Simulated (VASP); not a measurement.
Write the native input for VASP 6.6.1 that does the following.

```
Task                   : single point
Functional             : PBE
Potentials or basis    : VASP PAW PBE potentials, release 64 (Ag, Pd)
Cutoff                 : 520 eV
k mesh                 : 8 × 8 × 8
Occupations            : gaussian, width 0.1 eV
Spin                   : no spin polarisation
Dipole correction      : no
Further INCAR settings : ALGO = Normal; EDIFF = 1e-07; NBANDS = 22
```

The structure of AgPd2 lies in POSCAR:

```
AgPd2
1.0
   -1.3215763476      1.9269952067      3.9596899526
    1.3215763476     -1.9269952067      3.9596899526
    1.3215763476      1.9269952067     -3.9596899526
Ag Pd
1 2
Direct
    0.0000000000      0.0000000000      0.0000000000
    0.3437283447      0.3437283447      0.0000000000
    0.6562716553      0.6562716553      0.0000000000
```

The cell comes from a database or a generator and needn't be the stable form of this composition.

The cell isn't the ideal one: Mo replaced by Ag, lengths x 0.988, strained and moved within the space group.

These files were run (other wordings do the same):

INCAR

```
ALGO = Normal ; EDIFF = 1E-7
ENCUT = 520 ; GGA = PE
ISIF = 2 ; ISMEAR = 0
LASPH = True ; LCHARG = False
LREAL = False ; LWAVE = False
NBANDS = 22 ; NELM = 100
PREC = Accurate ; SIGMA = 0.1
```

KPOINTS

```
k-points
0
Gamma
  8 8 8
```

Potentials or basis: VASP PAW PBE potentials, release 64 (Ag, Pd).

Launch:

```bash
$ cat potpaw_PBE.64/Ag/POTCAR potpaw_PBE.64/Pd/POTCAR > POTCAR
$ mpirun -np 1 vasp_std > vasp.out
```

It gave:

```json
{
  "Pressure": "43.0 GPa",
  "Largest force": "2.287 eV/Å",
  "Band gap on the k mesh": "none (metal or under the smearing width)"
}
```

Caveat: the k mesh is coarse (spacing up to 0.36 Å⁻¹), so the values aren't converged; so large a pressure means that the cell lies far from this level's equilibrium, or that cutoff or potentials fall short; forces of over 1 eV/Å show positions far from the minimum, so gaps and moduli don't describe the material at rest.

Run time: 2.9 min on 1 thread of Intel(R) Xeon(R) Platinum 8175M CPU @ 2.50GHz (Skylake/Cascade Lake), on a shared host, peak memory 0.25 GiB.
